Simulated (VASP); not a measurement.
# Si (I4_1/amd) in VASP: notebook

The runs below take Si through single point, with PBE.

Program: VASP 6.6.1. These are calculated values, not measurements. Logs are shortened: lines on timing, memory, paths and dates and some standing lists are left out, and cuts for length are marked.

### 1 The cell of the first run

The structure is tetragonal, space group I4_1/amd (No. 141). Conventional cell: a = 3.594 Å, b = 3.594 Å, c = 5.879 Å, α = 90.00°, β = 90.00°, γ = 90.00°. Si (site symmetry -4m2) has 4 Si at 2.32 Å within 3.1 Å.

### 2 Single point, PBE (18.98 Å³/atom)

Input file INCAR:

```
SYSTEM = Si
  PREC = Accurate
  ENCUT = 520
  EDIFF = 1E-6
  ISMEAR = 0
  SIGMA = 0.05
  LREAL = .False.
  LASPH = .True.
  NELM = 60
  ALGO = Normal
  ISIF = 2
  LWAVE = .False.
  LCHARG = .True.
  GGA = PE
  LELF = .True.
  LVHAR = .True.
  NBANDS = 11
```

Input file KPOINTS:

```
regular mesh
0
Gamma
  10 10 10
  0 0 0
```

Input file POSCAR:

```
Si
1.0
    0.0000000000      2.5411199015      2.9393133900
    2.5411199015      0.0000000000      2.9393133900
    2.5411199015      2.5411199015      0.0000000000
Si
2
Direct
    0.5000000000      0.5000000000      0.5000000000
    0.7500000000      0.7500000000      0.7500000000
```

Potentials or basis: VASP PAW PBE potentials, release 64 (Si).

Command:

```
cat potpaw_PBE.64/Si/POTCAR > POTCAR
mpirun -np 1 vasp_std > vasp.out
```

OUTCAR:

```text
SYSTEM = Si
   PREC = Accurate
   ENCUT = 520
   EDIFF = 1E-6
   ISMEAR = 0
   LREAL = .False.
   LASPH = .True.
   NELM = 60
   ISIF = 2
   GGA = PE

 ion  position               nearest neighbor table
   1  0.500  0.500  0.500-   2 2.32   2 2.32   2 2.32   2 2.32
   2  0.750  0.750  0.750-   1 2.32   1 2.32   1 2.32   1 2.32

  LATTYP: Found a body centered tetragonal cell.
 ALAT       =     3.5936862283
 C/A-ratio  =     1.6358208276

  Lattice vectors:

 A1 = (  -2.5411199015,   0.0000000000,   2.9393133900)
 A2 = (   2.5411199015,   0.0000000000,   2.9393133900)
 A3 = (   0.0000000000,   2.5411199015,  -2.9393133900)

Analysis of symmetry for initial positions (statically):
=====================================================================
 Subroutine PRICEL returns:
 Original cell was already a primitive cell.

 Routine SETGRP: Setting up the symmetry group for a
 body centered tetragonal supercell.

 Subroutine GETGRP returns: Found 16 space group operations
 (whereof  8 operations were pure point group operations)
 out of a pool of 16 trial point group operations.

The static configuration has the point symmetry D_2d.
 The point group associated with its full space group is D_4h.

Analysis of symmetry for dynamics (positions and initial velocities):
=====================================================================
 Subroutine PRICEL returns:
 Original cell was already a primitive cell.

 Routine SETGRP: Setting up the symmetry group for a
 body centered tetragonal supercell.

 Subroutine GETGRP returns: Found 16 space group operations
 (whereof  8 operations were pure point group operations)
 out of a pool of 16 trial point group operations.

The dynamic configuration has the point symmetry D_2d.
 The point group associated with its full space group is D_4h.

 Subroutine INISYM returns: Found 16 space group operations
 (whereof  8 operations are pure point group operations),
 and found     1 'primitive' translations

----------------------------------------------------------------------------------------

                                     Primitive cell

  volume of cell :      37.9600

  direct lattice vectors                    reciprocal lattice vectors
     0.000000000  2.541119902  2.939313390    -0.196763639  0.196763639  0.170107754
     2.541119902  0.000000000  2.939313390     0.196763639 -0.196763639  0.170107754
     2.541119902  2.541119902  0.000000000     0.196763639  0.196763639 -0.170107754

[... 85 lines left out ...]
   EDIFFG = 0.1E-04   stopping-criterion for IOM
   NSW    =      0    number of steps for IOM
   IBRION =     -1    ionic relax: 0-MD 1-quasi-New 2-CG
   NFREE  =      0    steps in history (QN), initial steepest desc. (CG)
   ISIF   =      2    stress and relaxation
   ISYM   =      2    0-nonsym 1-usesym 2-fastsym
   POTIM  = 0.5000    time-step for ionic-motion
   TEBEG  =    0.0;   TEEND  =   0.0 temperature during run
   PSTRESS=    0.0 pullay stress
   NELECT =       8.0000    total number of electrons
   NUPDOWN=      -1.0000    fix difference up-down
   EMIN   =  10.00;   EMAX   =-10.00  energy-range for DOS
   EFERMI =   0.00;   METHOD = LEGACY
   ISMEAR =     0;   SIGMA  =   0.05  broadening in eV -4-tet -1-fermi 0-gaus
   EFERMI_NEDOS =   21; number of points for ismear=-14 and -15
   IALGO  =     38    algorithm
   IMIX   =      4    mixing-type and parameters
     AMIX     =   0.40;   BMIX     =  1.00
     AMIX_MAG =   1.60;   BMIX_MAG =  1.00
  volume/ion in A,a.u.               =      18.98       128.08
  Fermi-wavevector in a.u.,A,eV,Ry     =   0.974233  1.841033 12.913692  0.949130
  Thomas-Fermi vector in A             =   2.104676
   LORBIT       =      0    0 simple, 1 ext, 2 COOP (PROOUT), +10 PAW based schemes
   GGA     = PE    functional components
   LHFCALC =     F    Hartree Fock is set to
   AEXX    =    0.0000 exact exchange contribution
   IVDW    =     0    specifies the selected vdW correction
   LEPSILON=     F    determine dielectric tensor
   LRPA    =     F    only Hartree local field effects (RPA)
 non-spin polarized calculation
 Gauss-broadening in eV      SIGMA  =   0.05
  energy-cutoff  :      520.00
  volume of cell :       37.96
 maximum number of plane-waves:      1041
 NGX is ok and might be reduce to    30
   NGX = 15   NGY = 15   NGZ = 13

 number of electron       8.0000000 magnetization

 Free energy of the ion-electron system (eV)
  ---------------------------------------------------
  ext. energy  EPLUGINS =         0.00000000
  ---------------------------------------------------
  free energy    TOTEN  =       -10.59669817 eV

  energy without entropy =      -10.59637463  energy(sigma->0) =      -10.59653640

 E-fermi :   6.6978     XC(G=0):  -9.6475

 val. band max:        6.6763448141   @ k =   0.1000  -0.0000   0.0000
 cond. band min:       6.7623894826   @ k =   0.5000  -0.0000   0.4000
 fundamental gap:      0.0860446685
 Fermi energy:         6.6977989900

 k-point     1 :       0.0000    0.0000    0.0000
  band No.  band energies     occupation
      1      -5.9309      2.00000
      2       5.5813      2.00000
      3       6.8403      0.00006
      4       6.8403      0.00006
      5       8.9339      0.00000
      6       8.9339      0.00000
      7       9.4070      0.00000
      8       9.9028      0.00000
      9      12.9143      0.00000
     10      14.5932      0.00000
     11      15.4241      0.00000
[... 309 lines left out ...]
 k-point    24 :       0.4000    0.3000    0.0000
  band No.  band energies     occupation
      1      -3.9778      2.00000
      2       0.2204      2.00000
      3       3.8908      2.00000
      4       4.6392      2.00000
      5       8.2291      0.00000
      6       9.2931      0.00000
      7      13.2214      0.00000
      8      13.7479      0.00000
      9      16.8066      0.00000
     10      17.4954      0.00000
     11      18.4695      0.00000

 [... further k-points ...]
[... 5 lines left out ...]
  --------------------------------------------------------------------------------------
  -------------------------------------------------------------------------------------
  Total        2.9599290      2.9599290     -1.0885504      0.0000000      0.0000000     -0.0000000
  in kB      124.9296933    124.9296933    -45.9444352      0.0000000      0.0000000     -0.0000000
  external PRESSURE =      67.9716505 kB  Pullay stress =       0.0000000 kB

 VOLUME and BASIS-vectors are now :
 -----------------------------------------------------------------------------
  energy-cutoff  :      520.00
  volume of cell :       37.96
      direct lattice vectors                 reciprocal lattice vectors
     0.000000000  2.541119902  2.939313390    -0.196763639  0.196763639  0.170107754
     2.541119902  0.000000000  2.939313390     0.196763639 -0.196763639  0.170107754
     2.541119902  2.541119902  0.000000000     0.196763639  0.196763639 -0.170107754

 POSITION                                       TOTAL-FORCE (eV/Angst)
 -----------------------------------------------------------------------------------
      2.54112      2.54112      2.93931         0.000000      0.000000     -0.000000
      3.81168      3.81168      4.40897        -0.000000     -0.000000      0.000000
 -----------------------------------------------------------------------------------
    total drift:                                0.000000     -0.000000     -0.000000

  FREE ENERGIE OF THE ION-ELECTRON SYSTEM (eV)
  ---------------------------------------------------
  free  energy   TOTEN  =       -10.5966981683 eV

  energy  without entropy=      -10.5963746272  energy(sigma->0) =      -10.59653640
```

It took 37 s on 1 thread of Intel Xeon Platinum 8259CL at 2.50GHz (Skylake/Cascade Lake), shared host; peak memory 0.17 GiB.

Results:

```
Free energy            : -10.5967 eV
Pressure               : 6.8 GPa
Band gap on the k mesh : zero (bands 4 and 5 overlap by 0.35 eV)
```

Levels at points of the mesh, in eV from the Fermi level:
| k point | band 2 | band 3 | band 4 | band 5 | band 6 | band 7 |
| --- | --- | --- | --- | --- | --- | --- |
| (0.00, 0.00, 0.00) | -1.12 | 0.14 | 0.14 | 2.24 | 2.24 | 2.71 |
| (0.50, 0.00, 0.00) | -7.51 | -2.31 | -0.71 | 0.63 | 3.34 | 3.67 |
| (0.50, 0.50, 0.00) | -8.89 | -2.44 | -2.44 | 1.14 | 1.14 | 10.32 |
| (0.50, 0.00, 0.50) | -7.95 | -3.60 | -3.60 | -0.05 | -0.05 | 8.55 |

Caveat: the cell stands under pressure; semilocal functionals underestimate gaps, so a narrow gap can read as zero.

### 3 Single point, PBE (18.98 Å³/atom)

Input file INCAR:

```
SYSTEM = Si
  ALGO = Normal
  EDIFF = 1E-7
  ENCUT = 520
  GGA = PE
  ISIF = 2
  ISMEAR = 0
  LASPH = .True.
  LCHARG = .True.
  LELF = .True.
  LREAL = .False.
  LVHAR = .True.
  LWAVE = .False.
  NBANDS = 11
  NELM = 60
  PREC = Accurate
  SIGMA = 0.05
```

Input file KPOINTS:

```
k-points
0
Gamma
  10 10 10
  0 0 0
```

Input file POSCAR:

```
Si
1.0
    0.0000000000      2.7329743482      2.5411195490
    2.7329743482      0.0000000000      2.5411195490
    2.7329743482      2.7329743482      0.0000000000
Si
2
Direct
    0.5000000000      0.5000000000      0.5000000000
    0.7500000000      0.7500000000      0.7500000000
```

Potentials or basis: VASP PAW PBE potentials, release 64 (Si).

Command:

```
cat potpaw_PBE.64/Si/POTCAR > POTCAR
mpirun -np 1 vasp_std > vasp.out
```

Run time: 35 s. Hardware: 1 thread of Intel Xeon Platinum 8259CL at 2.50GHz (Skylake/Cascade Lake), shared host; peak memory 0.17 GiB.

The run converged. Its results:

* Free energy: -10.7469 eV
* Pressure: 7.5 GPa
* Band gap on the k mesh: zero (bands 4 and 5 overlap by 0.29 eV)

Stress tensor (GPa, compression positive):
```
 5.52  0.00  0.00
 0.00  5.52  0.00
 0.00  0.00 11.40
```

Levels at points of the mesh, in eV from the Fermi level:
| k point | band 1 | band 2 | band 3 | band 4 | band 5 | band 6 | band 7 | band 8 | band 9 |
| --- | --- | --- | --- | --- | --- | --- | --- | --- | --- |
| (0.00, 0.00, 0.00) | -12.39 | -0.22 | -0.22 | 0.27 | 2.38 | 2.64 | 2.64 | 3.88 | 7.02 |
| (0.50, 0.00, 0.00) | -9.91 | -7.28 | -1.64 | -0.96 | 1.48 | 2.96 | 3.77 | 7.80 | 10.13 |
| (0.50, 0.50, 0.00) | -7.74 | -7.74 | -3.42 | -3.42 | 0.15 | 0.15 | 10.39 | 10.39 | 11.24 |
| (0.50, 0.00, 0.50) | -8.20 | -8.20 | -2.84 | -2.84 | 0.75 | 0.75 | 9.83 | 9.83 | 11.67 |

Caveat: the cell stands under pressure; semilocal functionals underestimate gaps, so a narrow gap can read as zero.

### 4 Single point, PBE (18.98 Å³/atom)

Input file INCAR:

```
SYSTEM = Si
PREC = Accurate
ENCUT = 520
EDIFF = 1E-6
ISMEAR = 0
SIGMA = 0.05
LREAL = .FALSE.
LASPH = .TRUE.
NELM = 100
ALGO = Normal
ISIF = 2
LWAVE = .FALSE.
LCHARG = .FALSE.
GGA = PE
NBANDS = 11
```

Input file KPOINTS:

```
regular mesh
0
G
  10 10 10
  0 0 0
```

Input file POSCAR:

```
Si
1.0
    0.0000000000      2.8001227505      2.4207061178
    2.8001227505      0.0000000000      2.4207061178
    2.8001227505      2.8001227505      0.0000000000
Si
2
Direct
    0.5000000000      0.5000000000      0.5000000000
    0.7500000000      0.7500000000      0.7500000000
```

Potentials or basis: VASP PAW PBE potentials, release 64 (Si).

Command:

```
cat potpaw_PBE.64/Si/POTCAR > POTCAR
mpirun -np 1 vasp_std > vasp.out
```

OUTCAR:

```text
SYSTEM = Si
   PREC = Accurate
   ENCUT = 520
   EDIFF = 1E-6
   ISMEAR = 0
   LREAL = .FALSE.
   LASPH = .TRUE.
   NELM = 100
   ISIF = 2
   GGA = PE

 ion  position               nearest neighbor table
   1  0.500  0.500  0.500-   2 2.32   2 2.32   2 2.32   2 2.32
   2  0.750  0.750  0.750-   1 2.32   1 2.32   1 2.32   1 2.32

  LATTYP: Found a body centered tetragonal cell.
 ALAT       =     3.9599715701
 C/A-ratio  =     1.2225876247

  Lattice vectors:

 A1 = (   0.0000000000,  -2.8001227505,  -2.4207061178)
 A2 = (   0.0000000000,   2.8001227505,  -2.4207061178)
 A3 = (   2.8001227505,   0.0000000000,   2.4207061178)

Analysis of symmetry for initial positions (statically):
=====================================================================
 Subroutine PRICEL returns:
 Original cell was already a primitive cell.

 Routine SETGRP: Setting up the symmetry group for a
 body centered tetragonal supercell.

 Subroutine GETGRP returns: Found 16 space group operations
 (whereof  8 operations were pure point group operations)
 out of a pool of 16 trial point group operations.

The static configuration has the point symmetry D_2d.
 The point group associated with its full space group is D_4h.

Analysis of symmetry for dynamics (positions and initial velocities):
=====================================================================
 Subroutine PRICEL returns:
 Original cell was already a primitive cell.

 Routine SETGRP: Setting up the symmetry group for a
 body centered tetragonal supercell.

 Subroutine GETGRP returns: Found 16 space group operations
 (whereof  8 operations were pure point group operations)
 out of a pool of 16 trial point group operations.

The dynamic configuration has the point symmetry D_2d.
 The point group associated with its full space group is D_4h.

 Subroutine INISYM returns: Found 16 space group operations
 (whereof  8 operations are pure point group operations),
[... 120 lines left out ...]
   LORBIT       =      0    0 simple, 1 ext, 2 COOP (PROOUT), +10 PAW based schemes
   GGA     = PE    functional components
   LHFCALC =     F    Hartree Fock is set to
   AEXX    =    0.0000 exact exchange contribution
   IVDW    =     0    specifies the selected vdW correction
   LEPSILON=     F    determine dielectric tensor
   LRPA    =     F    only Hartree local field effects (RPA)
 non-spin polarized calculation
 Gauss-broadening in eV      SIGMA  =   0.05
  energy-cutoff  :      520.00
  volume of cell :       37.96
 maximum number of plane-waves:      1037
   NGX = 13   NGY = 13   NGZ = 15

 number of electron       8.0000000 magnetization

 Free energy of the ion-electron system (eV)
  ---------------------------------------------------
  ext. energy  EPLUGINS =         0.00000000
  ---------------------------------------------------
  free energy    TOTEN  =       -10.65910775 eV

  energy without entropy =      -10.65885824  energy(sigma->0) =      -10.65898299

 E-fermi :   6.4488     XC(G=0):  -9.6532

 val. band max:        6.3367044338   @ k =   0.3000   0.3000   0.0000
 cond. band min:       6.4629500618   @ k =  -0.1000   0.0000   0.1000
 fundamental gap:      0.1262456280
 Fermi energy:         6.4487955903

 k-point     1 :       0.0000    0.0000    0.0000
  band No.  band energies     occupation
      1      -5.9368      2.00000
      2       6.1126      2.00000
      3       6.1126      2.00000
      4       7.0063      0.00000
      5       8.7351      0.00000
      6       9.2741      0.00000
      7       9.2741      0.00000
      8      10.1750      0.00000
      9      12.8560      0.00000
     10      14.5775      0.00000
     11      15.0346      0.00000
[... 309 lines left out ...]
 k-point    24 :       0.4000    0.3000    0.0000
  band No.  band energies     occupation
      1      -3.3080      2.00000
      2       1.2784      2.00000
      3       3.1564      2.00000
      4       3.1953      2.00000
      5       6.5148      0.06207
      6       8.2996      0.00000
      7      13.3141      0.00000
      8      13.5953      0.00000
      9      16.6446      0.00000
     10      18.0919      0.00000
     11      19.6012      0.00000

 [... further k-points ...]

------------------------ aborting loop because EDIFF is reached ----------------------------------------

  FORCE on cell =-STRESS in cart. coord.  units (eV):
  Direction    XX          YY          ZZ          XY          YZ          ZX
  --------------------------------------------------------------------------------------
  -------------------------------------------------------------------------------------
  Total        0.8328545      0.8328545      2.9722430      0.0000000      0.0000000     -0.0000000
  in kB       35.1522809     35.1522809    125.4494303      0.0000000      0.0000000     -0.0000000
  external PRESSURE =      65.2513307 kB  Pullay stress =       0.0000000 kB

 VOLUME and BASIS-vectors are now :
 -----------------------------------------------------------------------------
  energy-cutoff  :      520.00
  volume of cell :       37.96
      direct lattice vectors                 reciprocal lattice vectors
     0.000000000  2.800122750  2.420706118    -0.178563600  0.178563600  0.206551302
     2.800122750  0.000000000  2.420706118     0.178563600 -0.178563600  0.206551302
     2.800122750  2.800122750  0.000000000     0.178563600  0.178563600 -0.206551302

 POSITION                                       TOTAL-FORCE (eV/Angst)
 -----------------------------------------------------------------------------------
      2.80012      2.80012      2.42071         0.000000      0.000000     -0.000000
      4.20018      4.20018      3.63106        -0.000000     -0.000000      0.000000
 -----------------------------------------------------------------------------------
    total drift:                                0.000000      0.000000     -0.000000

  FREE ENERGIE OF THE ION-ELECTRON SYSTEM (eV)
  ---------------------------------------------------
  free  energy   TOTEN  =       -10.6591077493 eV

  energy  without entropy=      -10.6588582394  energy(sigma->0) =      -10.65898299
```

Wall time 36 s (1 thread of Intel Xeon Platinum 8259CL at 2.50GHz (Skylake/Cascade Lake), shared host); peak memory 0.17 GiB.

What came out:

```yaml
Free_energy: -10.6591 eV
Pressure: 6.5 GPa
Band_gap_on_the_k_mesh: zero (bands 4 and 5 overlap by 1.01 eV)
```

Caveat: the cell stands under pressure.

### 5 Overview

```tsv
cell	gap on the mesh (eV)	pressure (GPa)
a = 3.885, b = 3.885, c = 3.594 Å, angles 62.5, 62.5, 55.1°, 2 atoms	none	6.8
a = 3.732, b = 3.732, c = 3.865 Å, angles 58.8, 58.8, 62.4°, 2 atoms	none	7.5
a = 3.701, b = 3.701, c = 3.960 Å, angles 57.7, 57.7, 64.7°, 2 atoms	none	6.5
```

Alike in all rows: task single point; level PBE; potentials or basis VASP PAW PBE potentials, release 64 (Si); no spin polarisation; k mesh 10 × 10 × 10; cutoff (eV) 520; smearing gaussian 0.05 eV.

Caveats: the cell stands under pressure; semilocal functionals underestimate gaps, so a narrow gap can read as zero (at least some runs).

Total energies depend on the potentials used, so only differences within one code and one set of settings carry meaning.
